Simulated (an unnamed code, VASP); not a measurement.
# Cross-check of FeBiO3 between VASP and the unnamed code, part 2 of 3

Aim: how closely do two programs agree when they are given the same cell, functional and k mesh?  The cell comes out of the VASP series on this material, whose earlier steps may have relaxed, scaled or displaced it; both programs get it as it stands.

VASP 6.6.1 and the unnamed code.

So far: Starting point; the unnamed code: zone-centre phonons, LDA, DFT+U.

## (3) VASP: zone-centre phonons, LDA, DFT+U

Level of this step: LDA, DFT+U (Fe d 5 eV), spin-polarised from a ferromagnetic start; plane waves and PAW (Fe, Bi_d, O) (VASP).

The same cell, functional (in two slightly different forms), mesh and smearing now go to VASP, with its own data sets and cutoff.

Lines of VASP's logs that name or quote its potential files are left out.

File INCAR:

```
SYSTEM = FeBiO3
PREC = Accurate
ENCUT = 520
EDIFF = 1E-08
NELM = 100
ISMEAR = 0
SIGMA = 0.05
LREAL = .FALSE.
ALGO = Normal
GGA = CA
NBANDS = 62
ISPIN = 2
MAGMOM = 4.35 4.35 0.019 0.019 0.186 0.186 0.186 0.186 0.186 0.186
LDAU = .TRUE.
LDAUTYPE = 2
LDAUL = 2 -1 -1
LDAUU = 5 0 0
LDAUJ = 0 0 0
LDAUPRINT = 1
LASPH = .TRUE.
LMAXMIX = 4
LORBIT = 11
LWAVE = .FALSE.
LCHARG = .FALSE.
KPAR = 8
IBRION = 6
NFREE = 2
POTIM = 0.015
ISIF = 2
NSW = 1
```

File POSCAR:

```
FeBiO3
1.0
    2.7504224787      1.5879571585      4.5143035215
   -2.7504224787      1.5879571585      4.5143035215
    0.0000000000     -3.1759143169      4.5143035215
Fe Bi O
2 2 6
Direct
    0.2217903325      0.2217903325      0.2217903325
    0.7217903325      0.7217903325      0.7217903325
    0.9953359367      0.9953359367      0.9953359367
    0.4953359367      0.4953359367      0.4953359367
    0.3919363528      0.5364934823      0.9385438958
    0.9385438958      0.3919363528      0.5364934823
    0.5364934823      0.9385438958      0.3919363528
    0.4385438958      0.0364934823      0.8919363528
    0.0364934823      0.8919363528      0.4385438958
    0.8919363528      0.4385438958      0.0364934823
```

File KPOINTS:

```
Automatic mesh
0
Gamma
6 6 6
0 0 0
```

Potentials, in the order of the species: Fe, Bi_d and O (LDA family, release 64).

Started as:

```console
$ mpirun -np 8 vasp_std
```

Log:

```text
[banner, memory and clock lines left out]
running    8 mpi-ranks, on    1 nodes
 distrk:  each k-point on    1 cores,    8 groups
 distr:  one band on    1 cores,    1 groups

 POSCAR found type information on POSCAR FeBiO
 POSCAR found :  3 types and      10 ions
|                                                                             |
|           W    W    AA    RRRRR   N    N  II  N    N   GGGG   !!!           |
|           W    W   A  A   R    R  NN   N  II  NN   N  G    G  !!!           |
|           W    W  A    A  R    R  N N  N  II  N N  N  G       !!!           |
|           W WW W  AAAAAA  RRRRR   N  N N  II  N  N N  G  GGG   !            |
|           WW  WW  A    A  R   R   N   NN  II  N   NN  G    G                |
|           W    W  A    A  R    R  N    N  II  N    N   GGGG   !!!           |
|                                                                             |
|     For optimal performance we recommend to set                             |
|       NCORE = 2 up to number-of-cores-per-socket                            |
|     NCORE specifies how many cores store one orbital (NPAR=cpu/NCORE).      |
|     This setting can greatly improve the performance of VASP for DFT.       |
|     The default, NCORE=1 might be grossly inefficient on modern             |
|     multi-core architectures or massively parallel machines. Do your        |
|     Unfortunately you need to use the default for GW and RPA                |
|     calculations (for HF NCORE is supported but not extensively tested      |
|     yet).                                                                   |
|                                                                             |

 LDA part: xc-table for (Slater(with rela. corr.)+CA(PZ))
 , standard interpolation
 POSCAR, INCAR and KPOINTS ok, starting setup
 FFT: planning ... GRIDC
 FFT: planning ... GRID_SOFT
 FFT: planning ... GRID
 WAVECAR not read
 entering main loop
       N       E                     dE             d eps       ncg     rms          rms(c)
DAV:   1     0.111575256868E+04    0.11158E+04   -0.36899E+04  7952   0.167E+03
DAV:   2     0.125851223125E+03   -0.98990E+03   -0.89998E+03  8128   0.492E+02
DAV:   3    -0.732882419664E+02   -0.19914E+03   -0.18743E+03  8864   0.218E+02
DAV:   4    -0.862424597172E+02   -0.12954E+02   -0.12798E+02  9608   0.602E+01
DAV:   5    -0.866681371180E+02   -0.42568E+00   -0.42516E+00 11224   0.111E+01    0.427E+01
DAV:   6    -0.688136679986E+02    0.17854E+02   -0.62367E+01 12724   0.107E+02    0.609E+01
DAV:   7    -0.697796327507E+02   -0.96596E+00   -0.15480E+01 10136   0.324E+01    0.300E+01
DAV:   8    -0.695098700245E+02    0.26976E+00   -0.19422E+00 11376   0.699E+00    0.212E+01
DAV:   9    -0.693797052078E+02    0.13016E+00   -0.50764E-01 10512   0.103E+01    0.847E+00
DAV:  10    -0.694098671283E+02   -0.30162E-01   -0.11280E-01  9578   0.447E+00    0.188E+00
DAV:  11    -0.693960940906E+02    0.13773E-01   -0.32536E-02 10336   0.236E+00    0.115E+00
DAV:  12    -0.693934722672E+02    0.26218E-02   -0.21877E-02 11904   0.169E+00    0.479E-01
DAV:  13    -0.693941349593E+02   -0.66269E-03   -0.59262E-03 10400   0.394E-01    0.964E-02
DAV:  14    -0.693941947972E+02   -0.59838E-04   -0.73543E-04 11420   0.262E-01    0.127E-01
DAV:  15    -0.693942034166E+02   -0.86195E-05   -0.10832E-04 10902   0.834E-02    0.217E-02
DAV:  16    -0.693942007152E+02    0.27014E-05   -0.91317E-06 11200   0.281E-02    0.177E-02
DAV:  17    -0.693941997721E+02    0.94304E-06   -0.42635E-06 11930   0.193E-02    0.206E-02
DAV:  18    -0.693941996827E+02    0.89393E-07   -0.68713E-07 12088   0.807E-03    0.953E-03
DAV:  19    -0.693941996877E+02   -0.49622E-08   -0.25929E-07 11126   0.460E-03    0.218E-03
DAV:  20    -0.693941996828E+02    0.49049E-08   -0.98476E-08  8744   0.317E-03
   1 F= -.69394200E+02 E0= -.69394200E+02  d E =-.404653E-14  mag=    10.0000
[... from here on, the cycles between the ionic steps are left out ...]
   8 F= -.69393012E+02 E0= -.69393012E+02  d E =-.158197E-14  mag=    10.0000
   9 F= -.69392931E+02 E0= -.69392931E+02  d E =-.384344E-13  mag=    10.0000
  10 F= -.69393452E+02 E0= -.69393452E+02  d E =-.203342E-13  mag=    10.0000
  11 F= -.69393548E+02 E0= -.69393548E+02  d E =-.152892E-14  mag=    10.0000
  12 F= -.69392770E+02 E0= -.69392770E+02  d E =-.702469E-14  mag=    10.0000
  13 F= -.69392959E+02 E0= -.69392959E+02  d E =-.393334E-14  mag=    10.0000
  14 F= -.69393181E+02 E0= -.69393181E+02  d E =-.885354E-14  mag=    10.0000
 Finite differences progress:
  Degree of freedom:   7/  7
  Displacement:        1/  2
  Total:              13/ 14
 bond charge predicted
       N       E                     dE             d eps       ncg     rms          rms(c)
DAV:   1    -0.693902182783E+02    0.29627E-02   -0.30149E+00 28232   0.640E+00    0.623E-01
DAV:   2    -0.693936242675E+02   -0.34060E-02   -0.46337E-02 35048   0.151E+00    0.530E-01
DAV:   3    -0.693935013660E+02    0.12290E-03   -0.19117E-03 37944   0.508E-01    0.375E-01
DAV:   4    -0.693933059491E+02    0.19542E-03   -0.48547E-04 42976   0.231E-01    0.249E-01
DAV:   5    -0.693933101560E+02   -0.42068E-05   -0.29099E-04 38774   0.197E-01    0.382E-02
DAV:   6    -0.693933082823E+02    0.18736E-05   -0.58548E-05 35418   0.585E-02    0.293E-02
DAV:   7    -0.693933078004E+02    0.48193E-06   -0.51012E-06 39360   0.281E-02    0.272E-02
DAV:   8    -0.693933076964E+02    0.10400E-06   -0.19077E-06 37744   0.120E-02    0.493E-03
DAV:   9    -0.693933076831E+02    0.13310E-07   -0.42961E-07 39800   0.812E-03    0.234E-03
DAV:  10    -0.693933076894E+02   -0.63428E-08   -0.95591E-08 30146   0.180E-03
  15 F= -.69393308E+02 E0= -.69393308E+02  d E =-.208226E-14  mag=    10.0000
 Finite differences progress:
  Degree of freedom:   7/  7
  Displacement:        2/  2
  Total:              14/ 14
```

[end of part 2 of 3]

[Lines on the potential files, build, host, timing and source positions are cut from VASP's logs without a mark.]

[Logs are printed without paths, hosts, clocks, repeated set-up lines and the standing remarks that a program may print on its own settings, such as how far it seeks lower states.]

[Hosts, paths, dates, database ids (printed as entryN), source tags and the programs' standing remarks are cut or masked in the printed files.]
